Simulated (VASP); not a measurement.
# Band-edge properties of MgO, part 5 of 7

Wanted: where the band edges of MgO lie, how heavy the carriers are and how strain moves the gap. The start is a computed cell from the Materials Project.

VASP 6.6.1, plane waves and PAW; the level of theory is named at each step.

So far, least gap on mesh and path (eV): step 3 (bands on a dense mesh) 2.92; step 6 (bands on the mesh of the strain series) 2.92; step 8 (bands of the strained cell, strain hydrostatic -0.5 %) 3.03; step 10 (bands of the strained cell, strain hydrostatic 0.5 %) 2.81.

**12. Bands of the strained cell, strain along x -0.5 %**

Level of this step: PBEsol; plane waves and PAW (Mg, O) (VASP).

File INCAR:

```
SYSTEM = MgO
PREC = Accurate
ENCUT = 520
EDIFF = 1E-06
NELM = 100
ISMEAR = 0
SIGMA = 0.02
LREAL = .FALSE.
ALGO = Normal
GGA = PS
NBANDS = 16
LORBIT = 11
LWAVE = .FALSE.
LCHARG = .FALSE.
KPAR = 4
ISIF = 2
```

File POSCAR:

```
MgO
1.0
    2.9233308472      0.0000000000      0.0000000000
   -1.4616654236      2.5444007810      0.0000000000
    0.0000000000      0.0000000000      2.6796800000
Mg O
1 1
Direct
    0.0000000000      0.0000000000      0.0000000000
    0.3333333330      0.6666666670      0.5000000000
```

File KPOINTS:

```
Automatic mesh
0
Gamma
10 10 10
0 0 0
```

File KPOINTS_OPT:

```
Line mode
16
Line-mode
Reciprocal
  0.00000000   0.00000000   0.00000000 GAMMA
 -0.66500417   0.33250208   0.00000000 X

 -0.66500417   0.33250208   0.00000000 X
 -0.50000000   0.00000000   0.00000000 S

 -0.50000000   0.00000000   0.00000000 S
 -0.50000000   0.00000000   0.50000000 R

 -0.50000000   0.00000000   0.50000000 R
 -0.66500417   0.33250208   0.50000000 A

 -0.66500417   0.33250208   0.50000000 A
  0.00000000   0.00000000   0.50000000 Z

  0.00000000   0.00000000   0.50000000 Z
  0.00000000   0.00000000   0.00000000 GAMMA

  0.00000000   0.00000000   0.00000000 GAMMA
  0.00000000  -0.50000000   0.00000000 Y

  0.00000000  -0.50000000   0.00000000 Y
 -0.33499583  -0.33250208   0.00000000 X1

 -0.33499583  -0.33250208   0.00000000 X1
 -0.33499583  -0.33250208   0.50000000 A1

 -0.33499583  -0.33250208   0.50000000 A1
  0.00000000  -0.50000000   0.50000000 T

  0.00000000  -0.50000000   0.50000000 T
  0.00000000  -0.50000000   0.00000000 Y

  0.00000000   0.00000000   0.50000000 Z
  0.00000000  -0.50000000   0.50000000 T
```

Potentials, in the order of the species: Mg and O (PBE family, release 64).

Started as:

```console
mpirun -np 4 vasp_std
```

What it wrote:

```text
[... set-up lines as in an earlier step ...]
 entering main loop
       N       E                     dE             d eps       ncg     rms          rms(c)
DAV:   1     0.164589616980E+02    0.16459E+02   -0.42046E+03  6624   0.442E+02
DAV:   2    -0.127828766723E+02   -0.29242E+02   -0.28458E+02  8056   0.115E+02
DAV:   3    -0.133832279831E+02   -0.60035E+00   -0.60011E+00  7272   0.132E+01
DAV:   4    -0.133846195339E+02   -0.13916E-02   -0.13915E-02  7904   0.713E-01
[...]
DAV:  10    -0.118186470498E+02    0.20048E-03   -0.56811E-04  7256   0.146E-01    0.124E-02
DAV:  11    -0.118186471175E+02   -0.67648E-07   -0.16425E-05  7544   0.180E-02    0.325E-03
DAV:  12    -0.118186478024E+02   -0.68497E-06   -0.37717E-07  5208   0.373E-03
   1 F= -.11818648E+02 E0= -.11818648E+02  d E =-.752820E-61
 Start KPOINTS_OPT (optional k-point list driver)
k-point batch [1-186\192]
       N       E                     dE             ncg
DAV:   1     0.158915894352E+04   -0.55676E+05     6456
DAV:   2    -0.358337003542E+04   -0.51725E+04     8192
DAV:   3    -0.369529073847E+04   -0.11192E+03     7192
DAV:   4    -0.369555020419E+04   -0.25947E+00     7744
DAV:   5    -0.369555105129E+04   -0.84710E-03     7448
DAV:   6    -0.369555105464E+04   -0.33493E-05     7400
DAV:   7    -0.369555105469E+04   -0.44308E-07     5752
k-point batch [187-192\192]
       N       E                     dE             ncg
DAV:   1     0.590890999445E+05   -0.22324E+04      200
DAV:   2     0.589280881289E+05   -0.16101E+03      248
DAV:   3     0.589248219161E+05   -0.32662E+01      256
DAV:   4     0.589248141102E+05   -0.78059E-02      256
DAV:   5     0.589248140846E+05   -0.25577E-04      288
DAV:   6     0.589248140845E+05   -0.98713E-07      240
```

The job ended after 7.8 s (4 MPI ranks of Intel Xeon 6975P-C (Granite Rapids), shared host; peak memory 0.79 GiB).

From OUTCAR (step 12):

```text
  Total       -0.3335034     -0.4816476     -0.5854826      0.0000000      0.0000000      0.0000000
  in kB      -26.8080006    -38.7162763    -47.0628432      0.0000000      0.0000000      0.0000000
  external PRESSURE =     -37.5290400 kB  Pullay stress =       0.0000000 kB

 POSITION                                       TOTAL-FORCE (eV/Angst)
 -----------------------------------------------------------------------------------
      0.00000      0.00000      0.00000        -0.000000     -0.000099      0.000000
     -0.00000      1.69627      1.33984         0.000000      0.000099      0.000000
 -----------------------------------------------------------------------------------
    total drift:                                0.000002      0.000004     -0.000000

  FREE ENERGIE OF THE ION-ELECTRON SYSTEM (eV)
  ---------------------------------------------------
  free  energy   TOTEN  =       -11.8186478024 eV

  energy  without entropy=      -11.8186478024  energy(sigma->0) =      -11.81864780

[... 1 part as in an earlier step ...]

[... 2 further parts left out ...]
[key lines of the parts left out:]
E-fermi :   3.4269
```

Within 0.02 Å the cell has space group P-6m2; at a tight tolerance a small distortion makes it Amm2.

**13. Strained cell, atoms relaxed, strain along x 0.5 %**

Changes to INCAR since step 12:

```diff
@@ -10,3 +10,3 @@
 GGA = PS
-NBANDS = 16
+NBANDS = 10
 LORBIT = 11
@@ -15,2 +15,5 @@
 KPAR = 4
+IBRION = 2
+NSW = 30
 ISIF = 2
+EDIFFG = -0.003
```

File POSCAR:

```
MgO
1.0
    2.9527110568      0.0000000000      0.0000000000
   -1.4763555284      2.5444007810      0.0000000000
    0.0000000000      0.0000000000      2.6796800000
Mg O
1 1
Direct
    0.0000000000      0.0000000000      0.0000000000
    0.3333333330      0.6666666670      0.5000000000
```

KPOINTS is that of step 12.

Started as:

```console
mpirun -np 4 vasp_std
```

What it wrote:

```text
[... set-up lines as in an earlier step ...]
 entering main loop
       N       E                     dE             d eps       ncg     rms          rms(c)
DAV:   1     0.139309887706E+02    0.13931E+02   -0.45103E+03  4176   0.702E+02
DAV:   2    -0.127793576955E+02   -0.26710E+02   -0.25867E+02  4200   0.137E+02
DAV:   3    -0.133777323691E+02   -0.59837E+00   -0.59792E+00  4412   0.193E+01
DAV:   4    -0.133791825404E+02   -0.14502E-02   -0.14501E-02  4122   0.108E+00
[...]
DAV:  10    -0.118135584996E+02    0.18257E-03   -0.82003E-04  3948   0.239E-01    0.141E-02
DAV:  11    -0.118135577288E+02    0.77081E-06   -0.11701E-05  4054   0.234E-02    0.607E-03
DAV:  12    -0.118135584565E+02   -0.72775E-06   -0.56878E-07  2204   0.680E-03
   1 F= -.11813558E+02 E0= -.11813558E+02  d E =-.118136E+02
[...]
reached required accuracy - stopping structural energy minimisation
```

Wall time 3.6 s (4 MPI ranks); peak memory 0.64 GiB; 11 s of CPU time.

From OUTCAR (step 13):

```text
  Total       -0.7277666     -0.5839856     -0.5468277      0.0000000      0.0000000      0.0000000
  in kB      -57.9179689    -46.4754218    -43.5182770      0.0000000      0.0000000      0.0000000
  external PRESSURE =     -49.3038892 kB  Pullay stress =       0.0000000 kB

 POSITION                                       TOTAL-FORCE (eV/Angst)
 -----------------------------------------------------------------------------------
      0.00000      0.00000      0.00000        -0.000000      0.000473      0.000000
     -0.00000      1.69627      1.33984         0.000000     -0.000473      0.000000
 -----------------------------------------------------------------------------------
    total drift:                                0.000002     -0.000517      0.000000

  FREE ENERGIE OF THE ION-ELECTRON SYSTEM (eV)
  ---------------------------------------------------
  free  energy   TOTEN  =       -11.8135584565 eV

  energy  without entropy=      -11.8135584565  energy(sigma->0) =      -11.81355846

[... 2 parts as in an earlier step ...]

[... 2 further parts left out ...]
[key lines of the parts left out:]
E-fermi :   3.2401
```

No atom moved by 0.005 Å in the relaxation.

**14. Bands of the strained cell, strain along x 0.5 %**

Changes to INCAR since step 13:

```diff
@@ -10,3 +10,3 @@
 GGA = PS
-NBANDS = 10
+NBANDS = 16
 LORBIT = 11
@@ -15,5 +15,2 @@
 KPAR = 4
-IBRION = 2
-NSW = 30
 ISIF = 2
-EDIFFG = -0.003
```

POSCAR is that of step 13.

KPOINTS is that of step 13.

File KPOINTS_OPT:

```
Line mode
16
Line-mode
Reciprocal
  0.00000000   0.00000000   0.00000000 GAMMA
  0.66833750  -0.33416875   0.00000000 X

  0.66833750  -0.33416875   0.00000000 X
  0.50000000   0.00000000   0.00000000 S

  0.50000000   0.00000000   0.00000000 S
  0.50000000   0.00000000   0.50000000 R

  0.50000000   0.00000000   0.50000000 R
  0.66833750  -0.33416875   0.50000000 A

  0.66833750  -0.33416875   0.50000000 A
  0.00000000   0.00000000   0.50000000 Z

  0.00000000   0.00000000   0.50000000 Z
  0.00000000   0.00000000   0.00000000 GAMMA

  0.00000000   0.00000000   0.00000000 GAMMA
  0.00000000   0.50000000   0.00000000 Y

  0.00000000   0.50000000   0.00000000 Y
  0.33166250   0.33416875   0.00000000 X1

  0.33166250   0.33416875   0.00000000 X1
  0.33166250   0.33416875   0.50000000 A1

  0.33166250   0.33416875   0.50000000 A1
  0.00000000   0.50000000   0.50000000 T

  0.00000000   0.50000000   0.50000000 T
  0.00000000   0.50000000   0.00000000 Y

  0.00000000   0.00000000   0.50000000 Z
  0.00000000   0.50000000   0.50000000 T
```

Started as:

```console
mpirun -np 4 vasp_std
```

What it wrote:

```text
[... set-up lines as in an earlier step ...]
 entering main loop
       N       E                     dE             d eps       ncg     rms          rms(c)
DAV:   1     0.162102004773E+02    0.16210E+02   -0.41580E+03  6568   0.438E+02
DAV:   2    -0.127714522002E+02   -0.28982E+02   -0.28176E+02  7960   0.114E+02
DAV:   3    -0.133777253400E+02   -0.60627E+00   -0.60603E+00  7408   0.133E+01
DAV:   4    -0.133791830629E+02   -0.14577E-02   -0.14577E-02  7800   0.726E-01
[...]
DAV:  10    -0.118135577758E+02    0.21296E-03   -0.59412E-04  7304   0.150E-01    0.126E-02
DAV:  11    -0.118135577694E+02    0.63689E-08   -0.16616E-05  7480   0.180E-02    0.333E-03
DAV:  12    -0.118135585321E+02   -0.76268E-06   -0.47494E-07  5288   0.408E-03
   1 F= -.11813559E+02 E0= -.11813559E+02  d E =-.280479E-17
 Start KPOINTS_OPT (optional k-point list driver)
k-point batch [1-186\192]
       N       E                     dE             ncg
DAV:   1     0.140504094462E+04   -0.58109E+05     6552
DAV:   2    -0.366512119148E+04   -0.50702E+04     8184
DAV:   3    -0.377554852111E+04   -0.11043E+03     7240
DAV:   4    -0.377581242248E+04   -0.26390E+00     7744
DAV:   5    -0.377581329745E+04   -0.87497E-03     7416
DAV:   6    -0.377581330093E+04   -0.34812E-05     7264
DAV:   7    -0.377581330099E+04   -0.57613E-07     5768
k-point batch [187-192\192]
       N       E                     dE             ncg
DAV:   1     0.578941264462E+05   -0.25397E+04      208
DAV:   2     0.577313418055E+05   -0.16278E+03      256
DAV:   3     0.577282355711E+05   -0.31062E+01      264
DAV:   4     0.577282287790E+05   -0.67921E-02      256
DAV:   5     0.577282287566E+05   -0.22337E-04      256
DAV:   6     0.577282287566E+05   -0.83426E-07      240
```

Run time: 7.4 s. Hardware: 4 MPI ranks; peak memory 0.82 GiB.

Parts of OUTCAR (step 14):

```text
  Total       -0.7295427     -0.5857842     -0.5487361      0.0000000      0.0000000      0.0000000
  in kB      -58.0593120    -46.6185601    -43.6701512      0.0000000      0.0000000      0.0000000
  external PRESSURE =     -49.4493411 kB  Pullay stress =       0.0000000 kB

 POSITION                                       TOTAL-FORCE (eV/Angst)
 -----------------------------------------------------------------------------------
      0.00000      0.00000      0.00000        -0.000000      0.000484      0.000000
     -0.00000      1.69627      1.33984         0.000000     -0.000484      0.000000
 -----------------------------------------------------------------------------------
    total drift:                                0.000002     -0.000533      0.000000

  FREE ENERGIE OF THE ION-ELECTRON SYSTEM (eV)
  ---------------------------------------------------
  free  energy   TOTEN  =       -11.8135585321 eV

  energy  without entropy=      -11.8135585321  energy(sigma->0) =      -11.81355853

[... 2 parts as in an earlier step ...]

[... 1 further part left out ...]
[key lines of the parts left out:]
E-fermi :   3.2685
```

The run ends at a pressure of -4.94 GPa, with forces up to 4.8e-4 eV/Å.

**15. Strained cell, atoms relaxed**

Changes to INCAR since step 14:

```diff
@@ -10,3 +10,3 @@
 GGA = PS
-NBANDS = 16
+NBANDS = 10
 LORBIT = 11
@@ -15,2 +15,5 @@
 KPAR = 4
+IBRION = 2
+NSW = 30
 ISIF = 2
+EDIFFG = -0.003
```

File POSCAR:

```
MgO
1.0
    2.9380209520      0.0000000000      0.0000000000
   -1.4690104760      2.5316787771      0.0000000000
    0.0000000000      0.0000000000      2.6796800000
Mg O
1 1
Direct
    0.0000000000      0.0000000000      0.0000000000
    0.3333333330      0.6666666670      0.5000000000
```

KPOINTS is that of step 14.

Started as:

```console
mpirun -np 4 vasp_std
```

What it wrote:

```text
[... set-up lines as in an earlier step ...]
 entering main loop
       N       E                     dE             d eps       ncg     rms          rms(c)
DAV:   1     0.126956972934E+02    0.12696E+02   -0.46005E+03  4352   0.703E+02
DAV:   2    -0.128074221480E+02   -0.25503E+02   -0.24792E+02  4136   0.136E+02
DAV:   3    -0.133832106773E+02   -0.57579E+00   -0.57540E+00  4452   0.185E+01
DAV:   4    -0.133846243012E+02   -0.14136E-02   -0.14136E-02  4112   0.103E+00
[...]
DAV:  10    -0.118186542913E+02    0.15739E-03   -0.72516E-04  3950   0.227E-01    0.140E-02
DAV:  11    -0.118186533026E+02    0.98872E-06   -0.11069E-05  4050   0.227E-02    0.580E-03
DAV:  12    -0.118186539454E+02   -0.64280E-06   -0.56406E-07  2180   0.674E-03
   1 F= -.11818654E+02 E0= -.11818654E+02  d E =-.118187E+02
[...]
reached required accuracy - stopping structural energy minimisation
```

Wall time 3.6 s (4 MPI ranks); peak memory 0.63 GiB.

OUTCAR, selected parts (step 15):

```text
  Total       -0.4791075     -0.3327542     -0.5836924      0.0000000      0.0000000      0.0000000
  in kB      -38.5120951    -26.7477816    -46.9189417      0.0000000      0.0000000      0.0000000
  external PRESSURE =     -37.3929395 kB  Pullay stress =       0.0000000 kB

 POSITION                                       TOTAL-FORCE (eV/Angst)
 -----------------------------------------------------------------------------------
      0.00000      0.00000      0.00000        -0.000000     -0.000245      0.000000
     -0.00000      1.68779      1.33984         0.000000      0.000245      0.000000
 -----------------------------------------------------------------------------------
    total drift:                                0.000002      0.000004      0.000000

  FREE ENERGIE OF THE ION-ELECTRON SYSTEM (eV)
  ---------------------------------------------------
  free  energy   TOTEN  =       -11.8186539454 eV

  energy  without entropy=      -11.8186539454  energy(sigma->0) =      -11.81865395

[... 2 parts as in an earlier step ...]

[... 2 further parts left out ...]
[key lines of the parts left out:]
E-fermi :   3.3336
```

**16. Bands of the strained cell**

Changes to INCAR since step 15:

```diff
@@ -10,3 +10,3 @@
 GGA = PS
-NBANDS = 10
+NBANDS = 16
 LORBIT = 11
@@ -15,5 +15,2 @@
 KPAR = 4
-IBRION = 2
-NSW = 30
 ISIF = 2
-EDIFFG = -0.003
```

POSCAR is that of step 15.

KPOINTS is that of step 15.

File KPOINTS_OPT:

```
Line mode
16
Line-mode
Reciprocal
  0.00000000   0.00000000   0.00000000 GAMMA
  0.66834592  -0.33417296   0.00000000 X

  0.66834592  -0.33417296   0.00000000 X
  0.50000000   0.00000000   0.00000000 S

  0.50000000   0.00000000   0.00000000 S
  0.50000000   0.00000000   0.50000000 R

  0.50000000   0.00000000   0.50000000 R
  0.66834592  -0.33417296   0.50000000 A

  0.66834592  -0.33417296   0.50000000 A
  0.00000000   0.00000000   0.50000000 Z

  0.00000000   0.00000000   0.50000000 Z
  0.00000000   0.00000000   0.00000000 GAMMA

  0.00000000   0.00000000   0.00000000 GAMMA
  0.00000000   0.50000000   0.00000000 Y

  0.00000000   0.50000000   0.00000000 Y
  0.33165408   0.33417296   0.00000000 X1

  0.33165408   0.33417296   0.00000000 X1
  0.33165408   0.33417296   0.50000000 A1

  0.33165408   0.33417296   0.50000000 A1
  0.00000000   0.50000000   0.50000000 T

  0.00000000   0.50000000   0.50000000 T
  0.00000000   0.50000000   0.00000000 Y

  0.00000000   0.00000000   0.50000000 Z
  0.00000000   0.50000000   0.50000000 T
```

Started as:

```console
mpirun -np 4 vasp_std
```

What it wrote:

```text
[... set-up lines as in an earlier step ...]
 entering main loop
       N       E                     dE             d eps       ncg     rms          rms(c)
DAV:   1     0.154955355765E+02    0.15496E+02   -0.42309E+03  6640   0.442E+02
DAV:   2    -0.128108204553E+02   -0.28306E+02   -0.27562E+02  8024   0.113E+02
DAV:   3    -0.133833157550E+02   -0.57250E+00   -0.57228E+00  7184   0.129E+01
DAV:   4    -0.133846250967E+02   -0.13093E-02   -0.13093E-02  8032   0.697E-01
[...]
DAV:  10    -0.118186532742E+02    0.20023E-03   -0.56648E-04  7288   0.146E-01    0.124E-02
DAV:  11    -0.118186533287E+02   -0.54499E-07   -0.16429E-05  7496   0.180E-02    0.325E-03
DAV:  12    -0.118186540064E+02   -0.67766E-06   -0.37650E-07  5160   0.373E-03
   1 F= -.11818654E+02 E0= -.11818654E+02  d E =-.146080E-62
 Start KPOINTS_OPT (optional k-point list driver)
k-point batch [1-186\192]
       N       E                     dE             ncg
DAV:   1     0.169885952264E+04   -0.56499E+05     6376
DAV:   2    -0.357791116768E+04   -0.52768E+04     8152
DAV:   3    -0.369614240555E+04   -0.11823E+03     7288
DAV:   4    -0.369641879336E+04   -0.27639E+00     7800
DAV:   5    -0.369641969470E+04   -0.90134E-03     7464
DAV:   6    -0.369641969823E+04   -0.35255E-05     7312
DAV:   7    -0.369641969829E+04   -0.61098E-07     5760
k-point batch [187-192\192]
       N       E                     dE             ncg
DAV:   1     0.594718460652E+05   -0.21806E+04      208
DAV:   2     0.593093955180E+05   -0.16245E+03      288
DAV:   3     0.593064389003E+05   -0.29566E+01      232
DAV:   4     0.593064317260E+05   -0.71742E-02      280
DAV:   5     0.593064317011E+05   -0.24908E-04      248
DAV:   6     0.593064317010E+05   -0.10013E-06      256
```

Elapsed: 7.6 s, on 4 MPI ranks; peak memory 0.82 GiB.

OUTCAR, selected parts (step 16):

```text
  Total       -0.4807365     -0.3344056     -0.5854492      0.0000000      0.0000000      0.0000000
  in kB      -38.6430374    -26.8805256    -47.0601533      0.0000000      0.0000000      0.0000000
  external PRESSURE =     -37.5279055 kB  Pullay stress =       0.0000000 kB

 POSITION                                       TOTAL-FORCE (eV/Angst)
 -----------------------------------------------------------------------------------
      0.00000      0.00000      0.00000        -0.000000     -0.000231      0.000000
     -0.00000      1.68779      1.33984         0.000000      0.000231      0.000000
 -----------------------------------------------------------------------------------
    total drift:                                0.000002     -0.000018      0.000000

  FREE ENERGIE OF THE ION-ELECTRON SYSTEM (eV)
  ---------------------------------------------------
  free  energy   TOTEN  =       -11.8186540064 eV

  energy  without entropy=      -11.8186540064  energy(sigma->0) =      -11.81865401

[... 2 parts as in an earlier step ...]

[... 1 further part left out ...]
[key lines of the parts left out:]
E-fermi :   3.4302
```

The run ends at a pressure of -3.75 GPa, with forces up to 2.3e-4 eV/Å.

(Continued in part 6 of 7.)

[Lines on the potential files, build, host, timing and source positions are cut from VASP's logs without a mark.]

[Logs are printed without paths, hosts, clocks, repeated set-up lines and the standing remarks that a program may print on its own settings, such as how far it seeks lower states.]

[Hosts, paths, dates, database ids (printed as entryN), source tags and the programs' standing remarks are cut or masked in the printed files.]

[In band tables of VASP the shares of atoms and orbitals are scaled to a sum of 1 inside the atoms' spheres.]
